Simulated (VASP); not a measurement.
# A VASP study of CaCuC (PBEsol): structure first, properties next, part 2 of 5

Aim: relax CaCuC, then compute properties on the relaxed cell. The cell is invented: it takes the structure of a Materials Project entry for CaCuSi (space group 187 there), with some of its atoms replaced by other elements, volume scaled by an estimate. It may not be a known or stable phase.

VASP 6.6.1; PBEsol; plane waves and PAW (Cu, Ca_sv, C); invented cell.

Still holding for the runs below: This run has no spin polarisation. Its electron count is odd, so without a moment it is a metal by construction. The k-mesh is coarse for a metal.

So far. Step 2 (Rough relaxation of the start cell): It ends with forces that vanish by symmetry and a pressure of 0.13 GPa.

## 3. Relaxing cell and atoms (PBEsol)

Properties are meant for the cell that this level of theory prefers, so cell and atoms are relaxed first (ISIF = 3) until forces and stress are small; EDIFFG sets the threshold.

Input file INCAR:

```
SYSTEM = CaCuC
PREC = Accurate
ENCUT = 520
EDIFF = 1E-06
NELM = 100
ISMEAR = -1
SIGMA = 0.05
LREAL = .FALSE.
ALGO = Normal
GGA = PS
NBANDS = 18
LORBIT = 11
LWAVE = .FALSE.
LCHARG = .FALSE.
IBRION = 2
NSW = 60
ISIF = 3
EDIFFG = -0.01
```

Input file POSCAR:

```
CaCuC
1.0
    3.4804517485     -0.0000000752      0.0000000000
   -1.7402255227      3.0141596923      0.0000000000
    0.0000000000      0.0000000000      3.9596921829
Cu Ca C
1 1 1
Direct
    0.6666666700      0.3333333300      0.5000000000
    0.0000000000      0.0000000000      0.0000000000
    0.3333333300      0.6666666700      0.5000000000
```

Input file KPOINTS:

```
Automatic mesh
0
Gamma
7 7 6
0 0 0
```

Potentials, in the order of the species: Cu, Ca_sv and C (PBE family, release 64).

On the command line:

```console
mpirun -np 1 vasp_std
```

The program printed:

```text
[banner, memory and clock lines left out]
running    1 mpi-ranks, on    1 nodes
 distrk:  each k-point on    1 cores,    1 groups
 distr:  one band on    1 cores,    1 groups

 POSCAR found type information on POSCAR CuCaC
 POSCAR found :  3 types and       3 ions
 [... a notice as in an earlier step ...]

 LDA part: xc-table for (Slater+PW92), standard interpolation
 POSCAR, INCAR and KPOINTS ok, starting setup
 FFT: planning ... GRIDC
 FFT: planning ... GRID_SOFT
 FFT: planning ... GRID
 WAVECAR not read
 entering main loop
       N       E                     dE             d eps       ncg     rms          rms(c)
DAV:   1     0.180417763713E+03    0.18042E+03   -0.12273E+04  1152   0.176E+03
DAV:   2    -0.650207494533E+01   -0.18692E+03   -0.18199E+03  1158   0.363E+02
DAV:   3    -0.193870263295E+02   -0.12885E+02   -0.12545E+02  1700   0.959E+01
DAV:   4    -0.200112021679E+02   -0.62418E+00   -0.62138E+00  1724   0.189E+01
DAV:   5    -0.200350984980E+02   -0.23896E-01   -0.23876E-01  1808   0.345E+00    0.205E+01
DAV:   6    -0.247719965234E+02   -0.47369E+01   -0.18703E+02  1490   0.264E+02    0.173E+01
DAV:   7    -0.157073528264E+02    0.90646E+01   -0.25357E+01  1300   0.103E+02    0.598E+00
DAV:   8    -0.151345011480E+02    0.57285E+00   -0.48277E+00  1758   0.432E+01    0.148E+00
DAV:   9    -0.151545747171E+02   -0.20074E-01   -0.58619E-01  1824   0.611E+00    0.357E-01
DAV:  10    -0.151575396521E+02   -0.29649E-02   -0.58229E-02  1882   0.405E+00    0.434E-01
DAV:  11    -0.151541712948E+02    0.33684E-02   -0.20036E-02  1348   0.384E+00    0.123E-01
DAV:  12    -0.151542214030E+02   -0.50108E-04   -0.21536E-03  1932   0.913E-01    0.432E-02
DAV:  13    -0.151542009200E+02    0.20483E-04   -0.61282E-04  1982   0.421E-01    0.310E-02
DAV:  14    -0.151541891221E+02    0.11798E-04   -0.62620E-05  1760   0.169E-01    0.715E-03
DAV:  15    -0.151541888177E+02    0.30443E-06   -0.38197E-06  1624   0.176E-02
   1 F= -.15154189E+02 E0= -.15147961E+02  d E =-.151542E+02
 curvature:   0.00 expect dE= 0.000E+00 dE for cont linesearch  0.000E+00
 trial: gam= 0.00000 g(F)=  0.624E-44 g(S)=  0.100E-01 ort = 0.000E+00 (trialstep = 0.100E+01)
 search vector abs. value=  0.100E-01
 bond charge predicted
       N       E                     dE             d eps       ncg     rms          rms(c)
DAV:   1    -0.151817651662E+02   -0.27576E-01   -0.96579E-01  1264   0.966E+00    0.942E-01
DAV:   2    -0.151679652460E+02    0.13800E-01   -0.47848E-02  1856   0.375E+00    0.590E-01
DAV:   3    -0.151640424105E+02    0.39228E-02   -0.24736E-02  1354   0.397E+00    0.416E-01
DAV:   4    -0.151608569739E+02    0.31854E-02   -0.91809E-03  1514   0.255E+00    0.820E-02
DAV:   5    -0.151607898947E+02    0.67079E-04   -0.77862E-04  1852   0.345E-01    0.226E-02
DAV:   6    -0.151607886945E+02    0.12002E-05   -0.33863E-05  1878   0.865E-02    0.108E-02
DAV:   7    -0.151607878809E+02    0.81367E-06   -0.51586E-06  1500   0.395E-02
   2 F= -.15160788E+02 E0= -.15155160E+02  d E =-.659906E-02
[...]
3 F= -.15161486E+02 E0= -.15156002E+02  d E =-.729729E-02
[...]
4 F= -.15161565E+02 E0= -.15156007E+02  d E =-.784482E-04
 trial-energy change:   -0.000078  1 .order   -0.000174   -0.001099    0.000751
 step:   0.5647(harm=  0.6490)  dis= 0.00000  next Energy=   -15.161757 (dE=-0.271E-03)
 bond charge predicted
       N       E                     dE             d eps       ncg     rms          rms(c)
DAV:   1    -0.151666824685E+02   -0.51176E-02   -0.90671E-02  1220   0.617E+00    0.571E-01
DAV:   2    -0.151662657251E+02    0.41674E-03   -0.71252E-02  1246   0.695E+00    0.448E-01
DAV:   3    -0.151619415729E+02    0.43242E-02   -0.21493E-02  1262   0.401E+00    0.123E-01
DAV:   4    -0.151617518578E+02    0.18972E-03   -0.19138E-03  1726   0.390E-01    0.456E-02
DAV:   5    -0.151617310518E+02    0.20806E-04   -0.13175E-04  1680   0.188E-01    0.218E-02
DAV:   6    -0.151617347633E+02   -0.37115E-05   -0.12459E-05  1694   0.281E-02    0.149E-02
DAV:   7    -0.151617382770E+02   -0.35136E-05   -0.12321E-05  2068   0.528E-02    0.309E-03
DAV:   8    -0.151617385511E+02   -0.27413E-06   -0.71259E-07   694   0.780E-03
   5 F= -.15161739E+02 E0= -.15156216E+02  d E =-.252446E-03
 curvature:  -0.35 expect dE=-0.134E-05 dE for cont linesearch -0.227E-06
 trial: gam= 0.00997 g(F)=  0.686E-44 g(S)=  0.388E-05 ort =-0.270E-04 (trialstep = 0.987E+00)
 search vector abs. value=  0.345E-05
 reached required accuracy - stopping structural energy minimisation
```

It took 34 s on 1 MPI rank of Intel Xeon 6975P-C (Granite Rapids), shared host; peak memory 0.18 GiB.

OUTCAR, selected parts (step 3):

```text
  LATTYP: Found a hexagonal cell.
 ALAT       =     3.4804517485
 C/A-ratio  =     1.1376948939

The static configuration has the point symmetry D_3h.

 Found     32 irreducible k-points:

   k-points           NKPTS =     32   k-points in BZ     NKDIM =     32   number of bands    NBANDS=     18

   dimension x,y,z NGX =    28 NGY =   28 NGZ =   30
   dimension x,y,z NGXF=    56 NGYF=   56 NGZF=   60

   ENCUT  =  520.0 eV  38.22 Ry    6.18 a.u.   6.47  6.47  7.36*2*pi/ulx,y,z

   NELECT =      25.0000    total number of electrons

 E-fermi :   5.4777

 k-point     1 :       0.0000    0.0000    0.0000
  band No.  band energies     occupation
    ...
      7       0.6307      2.00000
      8       1.3159      2.00000
      9       2.0282      2.00000
     10       2.0282      2.00000
     11       4.0845      2.00000
     12       6.6481      0.00000
     13       6.7927      0.00000
     14       6.7928      0.00000
     15       8.8727      0.00000
     16      10.2679      0.00000
    ...

 k-point     2 :       0.1429   -0.0000    0.0000
  band No.  band energies     occupation
    ...
      7       0.7684      2.00000
      8       1.4022      2.00000
      9       1.8876      2.00000
     10       2.0051      2.00000
     11       4.2088      2.00000
     12       5.6062      0.14234
     13       6.5105      0.00000
     14       6.9718      0.00000
     15       9.4664      0.00000
     16      10.0515      0.00000
    ...

  Total        0.0046882      0.0046882     -0.0140382      0.0000000     -0.0000000      0.0000000
  in kB        0.1797954      0.1797954     -0.5383708      0.0000000     -0.0000000      0.0000000
  external PRESSURE =      -0.0595933 kB  Pullay stress =       0.0000000 kB

  energy-cutoff  :      520.00
  volume of cell :       41.78
      direct lattice vectors                 reciprocal lattice vectors
     3.460054617 -0.000000077  0.000000000     0.289012783  0.166861571  0.000000000
    -1.730026961  2.996495259 -0.000000000     0.000000007  0.333723209  0.000000000
    -0.000000000 -0.000000000  4.029433163    -0.000000000  0.000000000  0.248173865

 POSITION                                       TOTAL-FORCE (eV/Angst)
 -----------------------------------------------------------------------------------
      1.73003      0.99883      2.01472         0.000000     -0.000000     -0.000000
     -0.00000      0.00000     -0.00000         0.000000     -0.000000      0.000000
      0.00000      1.99766      2.01472        -0.000000      0.000000     -0.000000
 -----------------------------------------------------------------------------------
    total drift:                               -0.000003      0.000002      0.000000

  FREE ENERGIE OF THE ION-ELECTRON SYSTEM (eV)
  ---------------------------------------------------
  free  energy   TOTEN  =       -15.1617385511 eV

  energy  without entropy=      -15.1506928216  energy(sigma->0) =      -15.15621569

 total charge
# of ion       s       p       d       tot
------------------------------------------
    1        0.560   0.535   9.098  10.193
    2        2.053   5.866   0.314   8.233
    3        0.857   1.368   0.000   2.224
--------------------------------------------------
tot          3.470   7.768   9.412  20.650

[... 2 parts as in an earlier step ...]

[... 7 further parts left out ...]
```

CONTCAR:

```
CaCuC
   1.00000000000000
     3.4600546170362181   -0.0000000767064219    0.0000000000000000
    -1.7300269607146266    2.9964952586205955   -0.0000000000000000
    -0.0000000000000000   -0.0000000000000000    4.0294331627694771
  Cu              Ca              C
     1     1     1
Direct
     0.6666666699999979    0.3333333300000021    0.5000000000000000
     0.0000000000000000    0.0000000000000000    0.0000000000000000
     0.3333333300000021    0.6666666699999979    0.5000000000000000
```

Relaxation path:

| step | energy less that of the first step (eV) | largest force (eV/Å) | pressure (GPa) | volume (Å³) |
| --- | --- | --- | --- | --- |
| 1 | 0.0000 | 0.0000 | 0.10 | 41.54 |
| 2 | -0.0066 | 0.0000 | 0.35 | 41.59 |
| 3 | -0.0073 | 0.0000 | 0.56 | 41.61 |
| 4 | -0.0074 | 0.0000 | -0.36 | 41.93 |
| 5 | -0.0076 | 0.0000 | -0.01 | 41.78 |

| conventional cell, symmetrised | before | after | change |
| --- | --- | --- | --- |
| a (Å) | 3.480 | 3.460 | -0.6 % |
| b (Å) | 3.480 | 3.460 | -0.6 % |
| c (Å) | 3.960 | 4.029 | +1.8 % |
| volume (Å³/atom) | 13.85 | 13.93 | +0.6 % |

The relaxed structure:

```xyz
3
Lattice="3.4601 0.0000 0.0000 -1.7300 2.9965 0.0000 0.0000 0.0000 4.0294" Properties=species:S:1:pos:R:3 pbc="T T T"
Cu    1.7300    0.9988    2.0147
Ca    0.0000    0.0000    0.0000
C     0.0000    1.9977    2.0147
```

Numbers from this step:

| Quantity | Value |
| --- | --- |
| irreducible k-points | 32 |
| free energy (TOTEN) | -15.16 eV |
| energy at zero smearing | -15.16 eV |
| Fermi energy | 5.478 eV |
| pressure | -0.005959 GPa |
| SCF cycles over all ionic steps | 44 |

It ends with forces that vanish by symmetry and a pressure of -0.01 GPa.

## 4. Single point with fields (PBEsol)

A single point on the relaxed cell gives a clean self-consistent state, with density, ELF and potential written out.

INCAR, as its differences from that of step 3:

```diff
@@ -13,6 +13,5 @@
 LWAVE = .FALSE.
-LCHARG = .FALSE.
-IBRION = 2
-NSW = 60
-ISIF = 3
-EDIFFG = -0.01
+LCHARG = .TRUE.
+ISIF = 2
+LELF = .TRUE.
+LVHAR = .TRUE.
```

Input file POSCAR:

```
CaCuC
1.0
    3.4600546170     -0.0000000767      0.0000000000
   -1.7300269607      2.9964952586      0.0000000000
    0.0000000000      0.0000000000      4.0294331628
Cu Ca C
1 1 1
Direct
    0.6666666700      0.3333333300      0.5000000000
    0.0000000000      0.0000000000      0.0000000000
    0.3333333300      0.6666666700      0.5000000000
```

KPOINTS is that of step 3.

On the command line:

```console
mpirun -np 1 vasp_std
```

The program printed:

```text
[... set-up lines as in an earlier step ...]
 entering main loop
       N       E                     dE             d eps       ncg     rms          rms(c)
DAV:   1     0.183993798009E+03    0.18399E+03   -0.12187E+04  1152   0.175E+03
DAV:   2    -0.651886265893E+01   -0.19051E+03   -0.18536E+03  1178   0.364E+02
DAV:   3    -0.194948020167E+02   -0.12976E+02   -0.12620E+02  1648   0.965E+01
DAV:   4    -0.200203218969E+02   -0.52552E+00   -0.52311E+00  1750   0.174E+01
DAV:   5    -0.200535059527E+02   -0.33184E-01   -0.33158E-01  1758   0.378E+00    0.207E+01
DAV:   6    -0.249272355618E+02   -0.48737E+01   -0.19075E+02  1484   0.266E+02    0.174E+01
DAV:   7    -0.157418498905E+02    0.91854E+01   -0.25527E+01  1290   0.103E+02    0.607E+00
DAV:   8    -0.151421285644E+02    0.59972E+00   -0.49720E+00  1736   0.439E+01    0.149E+00
DAV:   9    -0.151618481064E+02   -0.19720E-01   -0.61327E-01  1758   0.594E+00    0.378E-01
DAV:  10    -0.151659252134E+02   -0.40771E-02   -0.83947E-02  1902   0.497E+00    0.478E-01
DAV:  11    -0.151618083538E+02    0.41169E-02   -0.20343E-02  1400   0.382E+00    0.102E-01
DAV:  12    -0.151620434911E+02   -0.23514E-03   -0.22053E-03  1972   0.861E-01    0.819E-02
DAV:  13    -0.151619317193E+02    0.11177E-03   -0.12784E-03  1840   0.734E-01    0.332E-02
DAV:  14    -0.151619207709E+02    0.10948E-04   -0.85152E-05  1824   0.191E-01    0.924E-03
DAV:  15    -0.151619203883E+02    0.38253E-06   -0.60093E-06  1736   0.201E-02
   1 F= -.15161920E+02 E0= -.15156398E+02  d E =-.110448E-01
```

It took 12 s on 1 MPI rank; peak memory 0.17 GiB.

Parts of OUTCAR (step 4):

```text
  LATTYP: Found a hexagonal cell.
 ALAT       =     3.4600546170
 C/A-ratio  =     1.1645576758

The static configuration has the point symmetry D_3h.

 Found     32 irreducible k-points:

   ENCUT  =  520.0 eV  38.22 Ry    6.18 a.u.   6.43  6.43  7.49*2*pi/ulx,y,z

   NELECT =      25.0000    total number of electrons

 E-fermi :   5.4778

 k-point     1 :       0.0000    0.0000    0.0000
  band No.  band energies     occupation
    ...
      7       0.6311      2.00000
      8       1.3163      2.00000
      9       2.0287      2.00000
     10       2.0287      2.00000
     11       4.0845      2.00000
     12       6.6482      0.00000
     13       6.7929      0.00000
     14       6.7929      0.00000
     15       8.8727      0.00000
     16      10.2681      0.00000
    ...

 k-point     2 :       0.1429    0.0000    0.0000
  band No.  band energies     occupation
    ...
      7       0.7687      2.00000
      8       1.4026      2.00000
      9       1.8880      2.00000
     10       2.0055      2.00000
     11       4.2087      2.00000
     12       5.6063      0.14216
     13       6.5107      0.00000
     14       6.9719      0.00000
     15       9.4664      0.00000
     16      10.0516      0.00000
    ...

  Total       -0.0175909     -0.0175909     -0.0304130     -0.0000000     -0.0000000      0.0000000
  in kB       -0.6746183     -0.6746183     -1.1663513     -0.0000001     -0.0000000      0.0000000
  external PRESSURE =      -0.8385293 kB  Pullay stress =       0.0000000 kB

  energy-cutoff  :      520.00
  volume of cell :       41.78
      direct lattice vectors                 reciprocal lattice vectors
     3.460054617 -0.000000077  0.000000000     0.289012783  0.166861571  0.000000000
    -1.730026961  2.996495259  0.000000000     0.000000007  0.333723209  0.000000000
     0.000000000  0.000000000  4.029433163     0.000000000  0.000000000  0.248173865

 POSITION                                       TOTAL-FORCE (eV/Angst)
 -----------------------------------------------------------------------------------
      1.73003      0.99883      2.01472        -0.000000      0.000000      0.000000
      0.00000      0.00000      0.00000         0.000000     -0.000000      0.000000
      0.00000      1.99766      2.01472         0.000000     -0.000000      0.000000
 -----------------------------------------------------------------------------------
    total drift:                               -0.000002      0.000002      0.000000

  FREE ENERGIE OF THE ION-ELECTRON SYSTEM (eV)
  ---------------------------------------------------
  free  energy   TOTEN  =       -15.1619203883 eV

  energy  without entropy=      -15.1508756026  energy(sigma->0) =      -15.15639800

 total charge
# of ion       s       p       d       tot
------------------------------------------
    1        0.560   0.535   9.098  10.193
    2        2.053   5.866   0.314   8.233
    3        0.857   1.368   0.000   2.224
--------------------------------------------------
tot          3.469   7.768   9.412  20.650

[... 3 parts as in an earlier step ...]

[... 7 further parts left out ...]
```

This step gave:

| Item | Value |
| --- | --- |
| SCF cycles | 15 |
| pressure | -0.08385 GPa |

Valence electrons inside each PAW sphere by angular momentum. Sphere charges, by row:

| atom | s (e) | p (e) | d (e) | tot (e) |
| --- | --- | --- | --- | --- |
| Cu1 | 0.56 | 0.535 | 9.098 | 10.19 |
| Ca2 | 2.053 | 5.866 | 0.314 | 8.233 |
| C3 | 0.857 | 1.368 | 0 | 2.224 |

ELF in the ab plane at fractional z = 0.500, with atoms of Cu and C within 0.2 Å of it. It is the smooth field of the valence electrons, not physical close to the nuclei.

Values, 13 rows by 14 columns, each cell a mean:
```
0.11 0.18 0.31 0.48 0.60 0.67 0.71 0.70 0.66 0.58 0.44 0.27 0.15 0.10
0.19 0.32 0.50 0.66 0.74 0.75 0.75 0.76 0.74 0.64 0.47 0.28 0.18 0.15
0.32 0.50 0.66 0.72 0.59 0.45 0.50 0.69 0.73 0.63 0.43 0.27 0.21 0.22
0.40 0.63 0.74 0.58 0.21 0.10 0.35 0.71 0.71 0.54 0.32 0.22 0.21 0.24
0.44 0.70 0.74 0.43 0.10 0.21 0.57 0.76 0.59 0.35 0.23 0.20 0.20 0.24
0.47 0.73 0.75 0.54 0.45 0.63 0.76 0.58 0.34 0.20 0.13 0.12 0.17 0.26
0.47 0.72 0.76 0.71 0.72 0.74 0.59 0.33 0.18 0.07 0.03 0.04 0.12 0.26
0.44 0.65 0.72 0.71 0.68 0.52 0.33 0.17 0.05 0.01 0.00 0.02 0.12 0.25
0.40 0.53 0.56 0.54 0.42 0.28 0.20 0.06 0.01 0.00 0.01 0.05 0.16 0.24
0.33 0.37 0.37 0.35 0.26 0.21 0.15 0.04 0.01 0.01 0.03 0.12 0.19 0.24
0.20 0.20 0.21 0.23 0.21 0.20 0.16 0.09 0.07 0.09 0.15 0.19 0.21 0.22
0.11 0.11 0.15 0.21 0.22 0.22 0.23 0.22 0.22 0.22 0.22 0.22 0.20 0.15
0.07 0.10 0.17 0.27 0.33 0.34 0.37 0.38 0.37 0.34 0.32 0.26 0.17 0.10
```
Columns run along a (3.5 Å), rows up along b (3.5 Å). Atoms in or near the plane, at fractional coordinates: Cu at (0.67, 0.33), C at (0.33, 0.67).

Valence density in the ab plane at fractional z = 0.500, with atoms of Cu and C within 0.2 Å of it. It is the smooth field of the valence electrons, not physical close to the nuclei.

Values in e/Å³, 13 rows by 14 columns, each cell a mean:
```
 0  0  0  0  0  1  1  1  1  0  0  0  0  0
 0  0  0  0  1  1  1  1  1  0  0  0  0  0
 0  0  0  1  1  1  1  1  1  0  0  0  0  0
 0  0  1  1  1  1  2  1  1  0  0  0  0  0
 0  1  1  2  1  1  1  1  1  0  0  0  0  0
 1  1  1  1  1  1  1  1  1  1  2  2  1  1
 1  1  1  1  1  1  1  1  2  5  7  6  3  1
 1  1  1  1  1  1  1  2  6 12 13  8  3  1
 0  0  0  0  0  0  1  5 11 15 12  6  2  0
 0  0  0  0  0  0  1  6 10 11  7  2  1  0
 0  0  0  0  0  0  1  3  5  4  2  1  0  0
 0  0  0  0  0  0  1  1  1  1  0  0  0  0
 0  0  0  0  0  0  1  1  1  0  0  0  0  0
```
Columns run along a (3.5 Å), rows up along b (3.5 Å). Atoms in or near the plane, at fractional coordinates: Cu at (0.67, 0.33), C at (0.33, 0.67).

Electrostatic potential energy in the ab plane at fractional z = 0.500, with atoms of Cu and C within 0.2 Å of it. With pseudopotentials it is smooth inside the atoms' cores, unlike the true potential.

Ten even steps from '0' (-49 eV) to '9' (3 eV), each cell a mean:
```
99999888899999
99997546899999
99962103899999
99713514899999
98414316887778
87401268753346
88645786421135
99888974100036
99999852000148
99999741001379
99999742224799
99999865568999
99999987889999
```
Columns run along a (3.5 Å; values clipped at the 3rd and 97th percentile), rows up along b (3.5 Å). Atoms in or near the plane, at fractional coordinates: Cu at (0.67, 0.33), C at (0.33, 0.67).

In this run the pressure is -0.08 GPa, small enough to go on.

(Part 2 of 5 ends here.)

[Lines on the potential files, build, host, timing and source positions are cut from VASP's logs without a mark.]

[Logs are printed without paths, hosts, clocks, repeated set-up lines and the standing remarks that a program may print on its own settings, such as how far it seeks lower states.]

[Hosts, paths, dates, database ids (printed as entryN), source tags and the programs' standing remarks are cut or masked in the printed files.]

[A measured line is paired with the nearest computed mode of its activity, which favours agreement.]

[In band tables of VASP the shares of atoms and orbitals are scaled to a sum of 1 inside the atoms' spheres.]
